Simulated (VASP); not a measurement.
# CdAu (P-6m2) in VASP: single point with PBEsol

Aim: the single point of CdAu with PBEsol.

Everything below comes from runs of VASP 6.6.1. Logs are shortened: lines on timing, memory, paths and dates and some standing lists are left out, and cuts for length are marked.

## (1) The cell of the first run

Symmetry: P-6m2, No. 187, hexagonal system. The conventional cell has a = 3.029 Å, b = 3.029 Å, c = 4.602 Å, α = 90.00°, β = 90.00°, γ = 120.00°. Cd (site symmetry -6m2) has 6 Au at 2.89 Å and 6 Cd at 3.03 Å within 3.8 Å. Within 3.8 Å of Au (site symmetry -6m2) lie 6 Cd at 2.89 Å and 6 Au at 3.03 Å.

## (2) Single point, PBEsol

INCAR reads:

```
SYSTEM = CdAu
ALGO = Normal
EDIFF = 1E-6
ENCUT = 630
GGA = PS
GGA_COMPAT = .False.
ISIF = 2
ISMEAR = 0
LASPH = .True.
LCHARG = .True.
LELF = .True.
LREAL = .False.
LVHAR = .True.
LWAVE = .False.
NBANDS = 26
NELM = 120
PREC = Accurate
SIGMA = 0.1
```

KPOINTS reads:

```
k-points
0
Gamma
  15 15 10
  0 0 0
```

POSCAR reads:

```
CdAu
1.0
    3.0288123484      0.0000000000      0.0000000000
   -1.5144061742      2.6230284370      0.0000000000
    0.0000000000      0.0000000000      4.6015363125
Cd Au
1 1
Direct
    0.0000000000      0.0000000000      0.0000000000
    0.3333333333      0.6666666667      0.5000000000
```

Potentials or basis: VASP PAW PBE potentials, release 64 (Cd_sv_GW, Au_sv_GW).

Launch:

```console
$ cat potpaw_PBE.64/Cd_sv_GW/POTCAR potpaw_PBE.64/Au_sv_GW/POTCAR > POTCAR
$ mpirun -np 1 vasp_std > vasp.out
```

OUTCAR:

```text
SYSTEM = CdAu
   EDIFF = 1E-6
   ENCUT = 630
   GGA = PS
   ISIF = 2
   ISMEAR = 0
   LASPH = .True.
   LREAL = .False.
   NELM = 120
   PREC = Accurate

 ion  position               nearest neighbor table
   1  0.000  0.000  0.000-   2 2.89   2 2.89   2 2.89   2 2.89   2 2.89   2 2.89
   2  0.333  0.667  0.500-   1 2.89   1 2.89   1 2.89   1 2.89   1 2.89   1 2.89

  LATTYP: Found a hexagonal cell.
 ALAT       =     3.0288123484
 C/A-ratio  =     1.5192543424

  Lattice vectors:

 A1 = (   3.0288123484,   0.0000000000,   0.0000000000)
 A2 = (  -1.5144061742,   2.6230284370,   0.0000000000)
 A3 = (   0.0000000000,   0.0000000000,   4.6015363125)

Analysis of symmetry for initial positions (statically):
=====================================================================
 Subroutine PRICEL returns:
 Original cell was already a primitive cell.

 Routine SETGRP: Setting up the symmetry group for a
 hexagonal supercell.

 Subroutine GETGRP returns: Found 12 space group operations
 (whereof 12 operations were pure point group operations)
 out of a pool of 24 trial point group operations.

The static configuration has the point symmetry D_3h.

Analysis of symmetry for dynamics (positions and initial velocities):
=====================================================================
 Subroutine PRICEL returns:
 Original cell was already a primitive cell.

 Routine SETGRP: Setting up the symmetry group for a
 hexagonal supercell.

 Subroutine GETGRP returns: Found 12 space group operations
 (whereof 12 operations were pure point group operations)
 out of a pool of 24 trial point group operations.

The dynamic configuration has the point symmetry D_3h.

 Subroutine INISYM returns: Found 12 space group operations
 (whereof 12 operations are pure point group operations),
 and found     1 'primitive' translations

----------------------------------------------------------------------------------------

                                     Primitive cell

  volume of cell :      36.5576

  direct lattice vectors                    reciprocal lattice vectors
     3.028812348  0.000000000  0.000000000     0.330162415  0.190619359  0.000000000
    -1.514406174  2.623028437  0.000000000     0.000000000  0.381238719  0.000000000
     0.000000000  0.000000000  4.601536313     0.000000000  0.000000000  0.217318724

  length of vectors
     3.028812348  3.028812348  4.601536313     0.381238719  0.381238719  0.217318724

  position of ions in fractional coordinates (direct lattice)
     0.000000000  0.000000000  0.000000000
     0.333333333  0.666666667  0.500000000

  ion indices of the primitive-cell ions
   primitive index   ion index
                 1           1
                 2           2

----------------------------------------------------------------------------------------

 KPOINTS: k-points

Automatic generation of k-mesh.
 Grid dimensions read from file:
 generate k-points for:   15   15   10

 Generating k-lattice:

  Cartesian coordinates                     Fractional coordinates (reciprocal lattice)
     0.022010828  0.012707957  0.000000000     0.066666667  0.000000000  0.000000000
     0.000000000  0.025415915  0.000000000     0.000000000  0.066666667  0.000000000
     0.000000000  0.000000000  0.021731872     0.000000000  0.000000000  0.100000000

  Length of vectors
     0.025415915  0.025415915  0.021731872

  Shift w.r.t. Gamma in fractional coordinates (k-lattice)
     0.000000000  0.000000000  0.000000000

 Subroutine IBZKPT returns following result:
 ===========================================

 Found    162 irreducible k-points:

 Following reciprocal coordinates:
            Coordinates               Weight
  0.000000  0.000000  0.000000      1.000000
  0.066667  0.000000  0.000000      6.000000
  0.133333  0.000000  0.000000      6.000000
  0.200000  0.000000  0.000000      6.000000
  0.266667  0.000000  0.000000      6.000000
  0.333333  0.000000  0.000000      6.000000
[... 16 lines left out ...]
  0.333333  0.200000  0.000000     12.000000
  0.400000  0.200000  0.000000      6.000000
 [... further k-points ...]
   k-points           NKPTS =    162   k-points in BZ     NKDIM =    162   number of bands    NBANDS=     26
   number of dos      NEDOS =    301   number of ions     NIONS =      2
   total plane-waves  NPLWV =  31360
   dimension x,y,z NGX =    28 NGY =   28 NGZ =   40
   dimension x,y,z NGXF=    56 NGYF=   56 NGZF=   80
   ions per type =               1   1
   NGX,Y,Z   is equivalent  to a cutoff of  15.37, 15.37, 14.45 a.u.
   NGXF,Y,Z  is equivalent  to a cutoff of  30.74, 30.74, 28.90 a.u.
 SYSTEM =  CdAu
   PREC   = accura    normal or accurate (medium, high low for compatibility)
   ISTART =      0    job   : 0-new  1-cont  2-samecut
   ICHARG =      2    charge: 1-file 2-atom 10-const
   ISPIN  =      1    spin polarized calculation?
   LNONCOLLINEAR =      F non collinear calculations
   LSORBIT =      F    spin-orbit coupling
   LASPH  =      T    aspherical Exc in radial PAW
   ENCUT  =  630.0 eV  46.30 Ry    6.80 a.u.   6.20  6.20  9.42*2*pi/ulx,y,z
   NELM   =    120;   NELMIN=  2; NELMDL= -5     # of ELM steps
   EDIFF  = 0.1E-05   stopping-criterion for ELM
   LREAL  =      F    real-space projection
   EDIFFG = 0.1E-04   stopping-criterion for IOM
   NSW    =      0    number of steps for IOM
   IBRION =     -1    ionic relax: 0-MD 1-quasi-New 2-CG
   NFREE  =      0    steps in history (QN), initial steepest desc. (CG)
   ISIF   =      2    stress and relaxation
   ISYM   =      2    0-nonsym 1-usesym 2-fastsym
   POTIM  = 0.5000    time-step for ionic-motion
   TEBEG  =    0.0;   TEEND  =   0.0 temperature during run
   PSTRESS=    0.0 pullay stress
   NELECT =      39.0000    total number of electrons
   NUPDOWN=      -1.0000    fix difference up-down
   EMIN   =  10.00;   EMAX   =-10.00  energy-range for DOS
   EFERMI =   0.00;   METHOD = LEGACY
   ISMEAR =     0;   SIGMA  =   0.10  broadening in eV -4-tet -1-fermi 0-gaus
   EFERMI_NEDOS =   21; number of points for ismear=-14 and -15
   IALGO  =     38    algorithm
   IMIX   =      4    mixing-type and parameters
     AMIX     =   0.40;   BMIX     =  1.00
     AMIX_MAG =   1.60;   BMIX_MAG =  1.00
  volume/ion in A,a.u.               =      18.28       123.35
  Fermi-wavevector in a.u.,A,eV,Ry     =   1.672773  3.161082 38.071399  2.798169
  Thomas-Fermi vector in A             =   2.757861
   LORBIT       =      0    0 simple, 1 ext, 2 COOP (PROOUT), +10 PAW based schemes
   GGA     = PS    functional components
   LHFCALC =     F    Hartree Fock is set to
   AEXX    =    0.0000 exact exchange contribution
   IVDW    =     0    specifies the selected vdW correction
   LEPSILON=     F    determine dielectric tensor
   LRPA    =     F    only Hartree local field effects (RPA)
 non-spin polarized calculation
 Gauss-broadening in eV      SIGMA  =   0.10
  energy-cutoff  :      630.00
  volume of cell :       36.56
 maximum number of plane-waves:      1334
 NGX is ok and might be reduce to    28
   NGX = 13   NGY = 13   NGZ = 19

 number of electron      39.0000006 magnetization

 Free energy of the ion-electron system (eV)
  ---------------------------------------------------
  ext. energy  EPLUGINS =         0.00000000
  ---------------------------------------------------
  free energy    TOTEN  =        -4.83592960 eV

  energy without entropy =       -4.83294811  energy(sigma->0) =       -4.83443886

 E-fermi :   7.9526     XC(G=0): -12.7532

 val. band max:        7.9044868142   @ k =   0.4667   0.0000   0.0000
 cond. band min:       7.9771746529   @ k =   0.4000   0.0667   0.3000
 fundamental gap:      0.0726878387
 Fermi energy:         7.9526313125

 k-point     1 :       0.0000    0.0000    0.0000
  band No.  band energies     occupation
      1     -98.0233      2.00000
      2     -94.8891      2.00000
      3     -55.9579      2.00000
      4     -55.9579      2.00000
      5     -55.9336      2.00000
      6     -49.3592      2.00000
[... 18 lines left out ...]
     25      23.4266      0.00000
     26      24.6422      0.00000

 k-point     2 :       0.0667    0.0000    0.0000
  band No.  band energies     occupation
      1     -98.0232      2.00000
      2     -94.8890      2.00000
      3     -55.9597      2.00000
      4     -55.9584      2.00000
      5     -55.9335      2.00000
      6     -49.3588      2.00000
[... 18 lines left out ...]
     25      23.8234      0.00000
     26      24.5184      0.00000

 k-point     3 :       0.1333    0.0000    0.0000
  band No.  band energies     occupation
      1     -98.0228      2.00000
      2     -94.8886      2.00000
      3     -55.9650      2.00000
      4     -55.9598      2.00000
      5     -55.9328      2.00000
      6     -49.3576      2.00000
[... 18 lines left out ...]
     25      24.1172      0.00000
     26      24.4725      0.00000

 k-point     4 :       0.2000    0.0000    0.0000
  band No.  band energies     occupation
      1     -98.0221      2.00000
      2     -94.8880      2.00000
      3     -55.9726      2.00000
      4     -55.9618      2.00000
      5     -55.9319      2.00000
      6     -49.3558      2.00000
[... 18 lines left out ...]
     25      22.6233      0.00000
     26      23.6211      0.00000
[... 496 lines left out ...]
      1     -98.0199      2.00000
      2     -94.8861      2.00000
      3     -55.9923      2.00000
      4     -55.9744      2.00000
      5     -55.9289      2.00000
      6     -49.3501      2.00000
[... 18 lines left out ...]
     25      19.2617      0.00000
     26      20.2834      0.00000

 k-point    23 :       0.3333    0.2000    0.0000
  band No.  band energies     occupation
      1     -98.0196      2.00000
      2     -94.8858      2.00000
      3     -55.9949      2.00000
      4     -55.9771      2.00000
      5     -55.9284      2.00000
      6     -49.3491      2.00000
[... 18 lines left out ...]
     25      17.9987      0.00000
     26      19.8626      0.00000

 k-point    24 :       0.4000    0.2000    0.0000
  band No.  band energies     occupation
      1     -98.0195      2.00000
      2     -94.8857      2.00000
      3     -55.9958      2.00000
      4     -55.9781      2.00000
      5     -55.9282      2.00000
      6     -49.3488      2.00000
[... 18 lines left out ...]
     25      17.3445      0.00000
     26      19.5346      0.00000

 [... further k-points ...]

------------------------ aborting loop because EDIFF is reached ----------------------------------------

  FORCE on cell =-STRESS in cart. coord.  units (eV):
  Direction    XX          YY          ZZ          XY          YZ          ZX
  --------------------------------------------------------------------------------------
  -------------------------------------------------------------------------------------
  Total       -0.0391101     -0.0391101     -0.0479244      0.0000000      0.0000000      0.0000000
  in kB       -1.7140400     -1.7140400     -2.1003383      0.0000000      0.0000000      0.0000000
  external PRESSURE =      -1.8428061 kB  Pullay stress =       0.0000000 kB

 VOLUME and BASIS-vectors are now :
 -----------------------------------------------------------------------------
  energy-cutoff  :      630.00
  volume of cell :       36.56
      direct lattice vectors                 reciprocal lattice vectors
     3.028812348  0.000000000  0.000000000     0.330162415  0.190619359  0.000000000
    -1.514406174  2.623028437  0.000000000     0.000000000  0.381238719  0.000000000
     0.000000000  0.000000000  4.601536313     0.000000000  0.000000000  0.217318724

 POSITION                                       TOTAL-FORCE (eV/Angst)
 -----------------------------------------------------------------------------------
      0.00000      0.00000      0.00000         0.000000      0.000000      0.000000
     -0.00000      1.74869      2.30077         0.000000     -0.000000      0.000000
 -----------------------------------------------------------------------------------
    total drift:                                0.000001     -0.000000     -0.000000

  FREE ENERGIE OF THE ION-ELECTRON SYSTEM (eV)
  ---------------------------------------------------
  free  energy   TOTEN  =        -4.8359296022 eV

  energy  without entropy=       -4.8329481084  energy(sigma->0) =       -4.83443886
```

It took 2.4 min on 1 thread of AMD EPYC 9R45 (Zen 5), shared host; peak memory 0.35 GiB.

What came out:

| Property | Result |
| --- | --- |
| Free energy | -4.8359 eV |
| Pressure | -0.2 GPa |
| Band gap on the k mesh | zero (an odd number of electrons rules out a gap without spin polarisation) |

Caveat: the PAW data sets were made with another functional, which shifts forces and pressure a little; spin-orbit coupling is left out, which moves the levels of the heavy elements.

The gap in the log of VASP goes by the Fermi energy; the results here count the filled bands.